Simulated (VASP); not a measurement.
# TiCd (P4/nmm) in VASP: notebook, part 3 of 3

VASP 6.6.1. Earlier steps stand in the parts before.

## (4) Electric field gradients, PBEsol

This run uses another cell than the first one, of 18.88 Å³/atom.

Input file INCAR:

```
SYSTEM = TiCd
ALGO = Normal
EDIFF = 1E-8
ENCUT = 520
GGA = PS
ISIF = 2
ISMEAR = -1
LASPH = .True.
LCHARG = .False.
LEFG = .True.
LREAL = .False.
LWAVE = .False.
NBANDS = 32
NELM = 60
PREC = Accurate
SIGMA = 0.08
```

Input file KPOINTS:

```
k-points
0
Gamma
  11 11 4
  0 0 0
```

Input file POSCAR:

```
TiCd
1.0
    2.9040000000      0.0000000000      0.0000000000
    0.0000000000      2.9040000000      0.0000000000
    0.0000000000      0.0000000000      8.9540000000
Ti Cd
2 2
Direct
    0.0000000000      0.5000000000      0.6080000000
    0.5000000000      0.0000000000      0.3920000000
    0.0000000000      0.5000000000      0.1300000000
    0.5000000000      0.0000000000      0.8700000000
```

Potentials or basis: VASP PAW PBE potentials, release 64 (Ti_sv, Cd).

Started as:

```console
> cat potpaw_PBE.64/Ti_sv/POTCAR potpaw_PBE.64/Cd/POTCAR > POTCAR
> mpirun -np 1 vasp_std > vasp.out
```

OUTCAR:

```text
SYSTEM = TiCd
   EDIFF = 1E-8
   ENCUT = 520
   GGA = PS
   ISIF = 2
   ISMEAR = -1
   LASPH = .True.
   LREAL = .False.
   NELM = 60
   PREC = Accurate

 ion  position               nearest neighbor table
   1  0.000  0.500  0.608-   2 2.82   2 2.82   2 2.82   2 2.82   4 3.12   4 3.12   4 3.12   4 3.12

   2  0.500  0.000  0.392-   1 2.82   1 2.82   1 2.82   1 2.82   3 3.12   3 3.12   3 3.12   3 3.12

   3  0.000  0.500  0.130-   4 3.10   4 3.10   4 3.10   4 3.10   2 3.12   2 3.12   2 3.12   2 3.12

   4  0.500  0.000  0.870-   3 3.10   3 3.10   3 3.10   3 3.10   1 3.12   1 3.12   1 3.12   1 3.12

  LATTYP: Found a simple tetragonal cell.
 ALAT       =     2.9040000000
 C/A-ratio  =     3.0833333333

  Lattice vectors:

 A1 = (   2.9040000000,   0.0000000000,   0.0000000000)
 A2 = (   0.0000000000,   2.9040000000,   0.0000000000)
 A3 = (   0.0000000000,   0.0000000000,   8.9540000000)

Analysis of symmetry for initial positions (statically):
=====================================================================
 Subroutine PRICEL returns:
 Original cell was already a primitive cell.

 Routine SETGRP: Setting up the symmetry group for a
 simple tetragonal supercell.

 Subroutine GETGRP returns: Found 16 space group operations
 (whereof  8 operations were pure point group operations)
 out of a pool of 16 trial point group operations.

The static configuration has the point symmetry D_2d.
 The point group associated with its full space group is D_4h.

Analysis of symmetry for dynamics (positions and initial velocities):
=====================================================================
 Subroutine PRICEL returns:
 Original cell was already a primitive cell.

 Routine SETGRP: Setting up the symmetry group for a
 simple tetragonal supercell.

 Subroutine GETGRP returns: Found 16 space group operations
 (whereof  8 operations were pure point group operations)
 out of a pool of 16 trial point group operations.

The dynamic configuration has the point symmetry D_2d.
 The point group associated with its full space group is D_4h.

 Subroutine INISYM returns: Found 16 space group operations
 (whereof  8 operations are pure point group operations),
 and found     1 'primitive' translations

----------------------------------------------------------------------------------------

                                     Primitive cell

  volume of cell :      75.5110

  direct lattice vectors                    reciprocal lattice vectors
     2.904000000  0.000000000  0.000000000     0.344352617  0.000000000  0.000000000
     0.000000000  2.904000000  0.000000000     0.000000000  0.344352617  0.000000000
     0.000000000  0.000000000  8.954000000     0.000000000  0.000000000  0.111681930

  length of vectors
     2.904000000  2.904000000  8.954000000     0.344352617  0.344352617  0.111681930

  position of ions in fractional coordinates (direct lattice)
     0.000000000  0.500000000  0.608000000
     0.500000000  0.000000000  0.392000000
     0.000000000  0.500000000  0.130000000
[... 95 lines left out ...]
   ISMEAR =    -1;   SIGMA  =   0.08  broadening in eV -4-tet -1-fermi 0-gaus
   EFERMI_NEDOS =   21; number of points for ismear=-14 and -15
   IALGO  =     38    algorithm
   IMIX   =      4    mixing-type and parameters
     AMIX     =   0.40;   BMIX     =  1.00
     AMIX_MAG =   1.60;   BMIX_MAG =  1.00
  volume/ion in A,a.u.               =      18.88       127.39
  Fermi-wavevector in a.u.,A,eV,Ry     =   1.407619  2.660014 26.958467  1.981391
  Thomas-Fermi vector in A             =   2.529860
   LORBIT       =      0    0 simple, 1 ext, 2 COOP (PROOUT), +10 PAW based schemes
   GGA     = PS    functional components
   LHFCALC =     F    Hartree Fock is set to
   AEXX    =    0.0000 exact exchange contribution
   IVDW    =     0    specifies the selected vdW correction
   LEPSILON=     F    determine dielectric tensor
   LRPA    =     F    only Hartree local field effects (RPA)
 non-spin polarized calculation
  energy-cutoff  :      520.00
  volume of cell :       75.51
 maximum number of plane-waves:      2073
 NGX is ok and might be reduce to    24
   NGX = 11   NGY = 11   NGZ = 33

 number of electron      48.0000002 magnetization

 Free energy of the ion-electron system (eV)
  ---------------------------------------------------
  ext. energy  EPLUGINS =         0.00000000
  ---------------------------------------------------
  free energy    TOTEN  =       -19.40971681 eV

  energy without entropy =      -19.35210883  energy(sigma->0) =      -19.38091282

 E-fermi :   5.3927     XC(G=0): -11.5804

 val. band max:        5.3903376660   @ k =   0.2727   0.1818   0.5000
 cond. band min:       5.4080089959   @ k =   0.4545   0.1818   0.0000
 fundamental gap:      0.0176713299
 Fermi energy:         5.3926663684

 k-point     1 :       0.0000    0.0000    0.0000
  band No.  band energies     occupation
      1     -51.3440      2.00000
      2     -51.2302      2.00000
      3     -27.8027      2.00000
      4     -27.5319      2.00000
      5     -27.5319      2.00000
      6     -27.4291      2.00000
[... 829 lines left out ...]
     31       8.3996      0.00000
     32       8.5871      0.00000

 [... further k-points ...]

------------------------ aborting loop because EDIFF is reached ----------------------------------------

  FORCE on cell =-STRESS in cart. coord.  units (eV):
  Direction    XX          YY          ZZ          XY          YZ          ZX
  --------------------------------------------------------------------------------------
  -------------------------------------------------------------------------------------
  Total       -1.4846600     -1.4846600     -1.3060359      0.0000000      0.0000000      0.0000000
  in kB      -31.5012137    -31.5012137    -27.7112037      0.0000000      0.0000000      0.0000000
  external PRESSURE =     -30.2378770 kB  Pullay stress =       0.0000000 kB

 VOLUME and BASIS-vectors are now :
 -----------------------------------------------------------------------------
  energy-cutoff  :      520.00
  volume of cell :       75.51
      direct lattice vectors                 reciprocal lattice vectors
     2.904000000  0.000000000  0.000000000     0.344352617  0.000000000  0.000000000
     0.000000000  2.904000000  0.000000000     0.000000000  0.344352617  0.000000000
     0.000000000  0.000000000  8.954000000     0.000000000  0.000000000  0.111681930

 POSITION                                       TOTAL-FORCE (eV/Angst)
 -----------------------------------------------------------------------------------
      0.00000      1.45200      5.44403        -0.000000      0.000000      0.107632
      1.45200      0.00000      3.50997         0.000000      0.000000     -0.107632
      0.00000      1.45200      1.16402        -0.000000      0.000000      0.252590
      1.45200      0.00000      7.78998        -0.000000      0.000000     -0.252590
 -----------------------------------------------------------------------------------
    total drift:                                0.000000      0.000000      0.000000

  FREE ENERGIE OF THE ION-ELECTRON SYSTEM (eV)
  ---------------------------------------------------
  free  energy   TOTEN  =       -19.4097168087 eV

  energy  without entropy=      -19.3521088307  energy(sigma->0) =      -19.38091282

 Electric field gradients (V/A^2)
---------------------------------------------------------------------
 ion       V_xx      V_yy      V_zz      V_xy      V_xz      V_yz
---------------------------------------------------------------------
   1       0.730     0.730    -1.459     0.000     0.000    -0.000
   2       0.730     0.730    -1.459     0.000     0.000     0.000
   3      19.143    19.143   -38.286     0.000     0.000    -0.000
   4      19.143    19.143   -38.286     0.000    -0.000    -0.000
---------------------------------------------------------------------

 Electric field gradients after diagonalization (V/A^2)
 (convention: |V_zz| > |V_xx| > |V_yy|)
----------------------------------------------------------------------
 ion       V_xx      V_yy      V_zz     asymmetry (V_yy - V_xx)/ V_zz
----------------------------------------------------------------------
   1       0.730     0.730    -1.459       0.000
   2       0.730     0.730    -1.459       0.000
   3      19.143    19.143   -38.286       0.000
   4      19.143    19.143   -38.286       0.000
----------------------------------------------------------------------

           NMR quadrupolar parameters

 Cq : quadrupolar parameter    Cq=e*Q*V_zz/h
 eta: asymmetry parameters     (V_yy - V_xx)/ V_zz
 Q  : nuclear electric quadrupole moment in mb (millibarn)
----------------------------------------------------------------------
 ion       Cq(MHz)       eta       Q (mb)
----------------------------------------------------------------------
   1      -0.004       0.000       1.000
   2      -0.004       0.000       1.000
   3      -0.093       0.000       1.000
   4      -0.093       0.000       1.000
----------------------------------------------------------------------
```

OSZICAR:

```text
N       E                     dE             d eps       ncg     rms          rms(c)
DAV:   1     0.557628636128E+03    0.55763E+03   -0.24531E+04  4032   0.174E+03
DAV:   2     0.270517820656E+02   -0.53058E+03   -0.51246E+03  4168   0.518E+02
DAV:   3    -0.198929611748E+02   -0.46945E+02   -0.45840E+02  6536   0.140E+02
DAV:   4    -0.226576128621E+02   -0.27647E+01   -0.27510E+01  5104   0.284E+01
DAV:   5    -0.228254143685E+02   -0.16780E+00   -0.16778E+00  5544   0.469E+00    0.128E+01
DAV:   6    -0.195845726951E+02    0.32408E+01   -0.93799E+00  4416   0.250E+01    0.603E+00
DAV:   7    -0.194198059894E+02    0.16477E+00   -0.13560E+00  5272   0.729E+00    0.297E+00
DAV:   8    -0.194255590918E+02   -0.57531E-02   -0.15934E-01  5624   0.293E+00    0.178E+00
DAV:   9    -0.194089668047E+02    0.16592E-01   -0.51973E-02  5520   0.175E+00    0.314E-01
DAV:  10    -0.194095645720E+02   -0.59777E-03   -0.97190E-03  4568   0.667E-01    0.102E-01
DAV:  11    -0.194096851887E+02   -0.12062E-03   -0.90261E-04  5768   0.190E-01    0.456E-02
DAV:  12    -0.194097132281E+02   -0.28039E-04   -0.56986E-05  5760   0.482E-02    0.354E-02
DAV:  13    -0.194097164441E+02   -0.32159E-05   -0.26726E-05  5320   0.302E-02    0.223E-03
DAV:  14    -0.194097166958E+02   -0.25167E-06   -0.16168E-06  5064   0.636E-03    0.105E-03
DAV:  15    -0.194097168621E+02   -0.16636E-06   -0.68918E-08  4416   0.187E-03    0.497E-04
DAV:  16    -0.194097168194E+02    0.42742E-07   -0.25873E-08  3632   0.891E-04    0.278E-04
DAV:  17    -0.194097168072E+02    0.12165E-07   -0.16290E-09  2216   0.319E-04    0.991E-05
DAV:  18    -0.194097168087E+02   -0.14943E-08   -0.55392E-10  2200   0.188E-04
   1 F= -.19409717E+02 E0= -.19380913E+02  d E =-.576080E-01
```

stdout:

```text
POSCAR found type information on POSCAR TiCd
 POSCAR found :  2 types and       4 ions
 scaLAPACK will be used
 -----------------------------------------------------------------------------
|                                                                             |
|                                                                             |
|     You enforced a specific xc type in the INCAR file but a different       |
|     I HOPE YOU KNOW WHAT YOU ARE DOING!                                     |
|                                                                             |
 -----------------------------------------------------------------------------

 LDA part: xc-table for (Slater+PW92), standard interpolation
 POSCAR, INCAR and KPOINTS ok, starting setup
 FFT: planning ... GRIDC
 FFT: planning ... GRID_SOFT
 FFT: planning ... GRID
 WAVECAR not read
 entering main loop
ion   1

ion   2

ion   3

ion   4
```

Run time: 2.1 min. Hardware: 1 thread of Intel Xeon Platinum 8259CL at 2.50GHz (Skylake/Cascade Lake), shared host; peak memory 0.27 GiB.

What came out:

```
Free energy                             : -19.4097 eV
Pressure                                : -3.0 GPa
Largest force                           : 0.253 eV/Å
Band gap on the k mesh                  : zero (bands 24 and 25 overlap by 0.56 eV)
Largest electric field gradient by atom : Ti -1.5; Cd -38.3 V/Å²
```

Forces in eV/Å, atoms in the order of the input:
```
Ti   0.000  0.000  0.108
Ti   0.000  0.000 -0.108
Cd   0.000  0.000  0.253
Cd   0.000  0.000 -0.253
```

Levels at points of the mesh, in eV from the Fermi level:
| k point | band 20 | band 21 | band 22 | band 23 | band 24 | band 25 | band 26 | band 27 | band 28 | band 29 |
| --- | --- | --- | --- | --- | --- | --- | --- | --- | --- | --- |
| (0.00, 0.00, 0.00) | -5.80 | -4.90 | -1.94 | -1.48 | -0.31 | 0.06 | 1.18 | 1.18 | 2.08 | 2.42 |
| (0.00, 0.00, 0.50) | -6.54 | -3.30 | -2.76 | -1.48 | -0.87 | 0.06 | 1.19 | 1.19 | 1.99 | 2.42 |

Electric field gradients, principal values (V/Å²):
```csv
atom,least,middle,greatest (by size)
1 Ti,0.730,0.730,-1.459
2 Ti,0.730,0.730,-1.459
3 Cd,19.143,19.143,-38.286
4 Cd,19.143,19.143,-38.286
```

Caveat: the cell stands under tension; without QUAD_EFG the Cq values of the log hold for a quadrupole moment of 1 mb, not for the nuclei; the PAW data sets were made with another functional, which shifts forces and pressure a little.

## (5) Summary

```csv
cell,gap on the mesh (eV),pressure (GPa),largest force (eV/Å)
"a = 2.845, b = 2.845, c = 8.771 Å, 4 atoms",none,3.2,0.37
"a = 2.885, b = 2.885, c = 8.894 Å, 4 atoms",none,-1.2,0.25
"a = 2.904, b = 2.904, c = 8.954 Å, 4 atoms",none,-3.0,0.25
```

Alike in all rows: task electric field gradients; level PBEsol; potentials or basis VASP PAW PBE potentials, release 64 (Ti_sv, Cd); no spin polarisation; k mesh 11 × 11 × 4; cutoff (eV) 520; smearing fermi-dirac 0.08 eV.

Caveats: the PAW data sets were made with another functional, which shifts forces and pressure a little; the cell stands under pressure (at least some runs); the cell stands under tension (at least some runs).

Absolute energies hang on the potentials; compare differences alone.
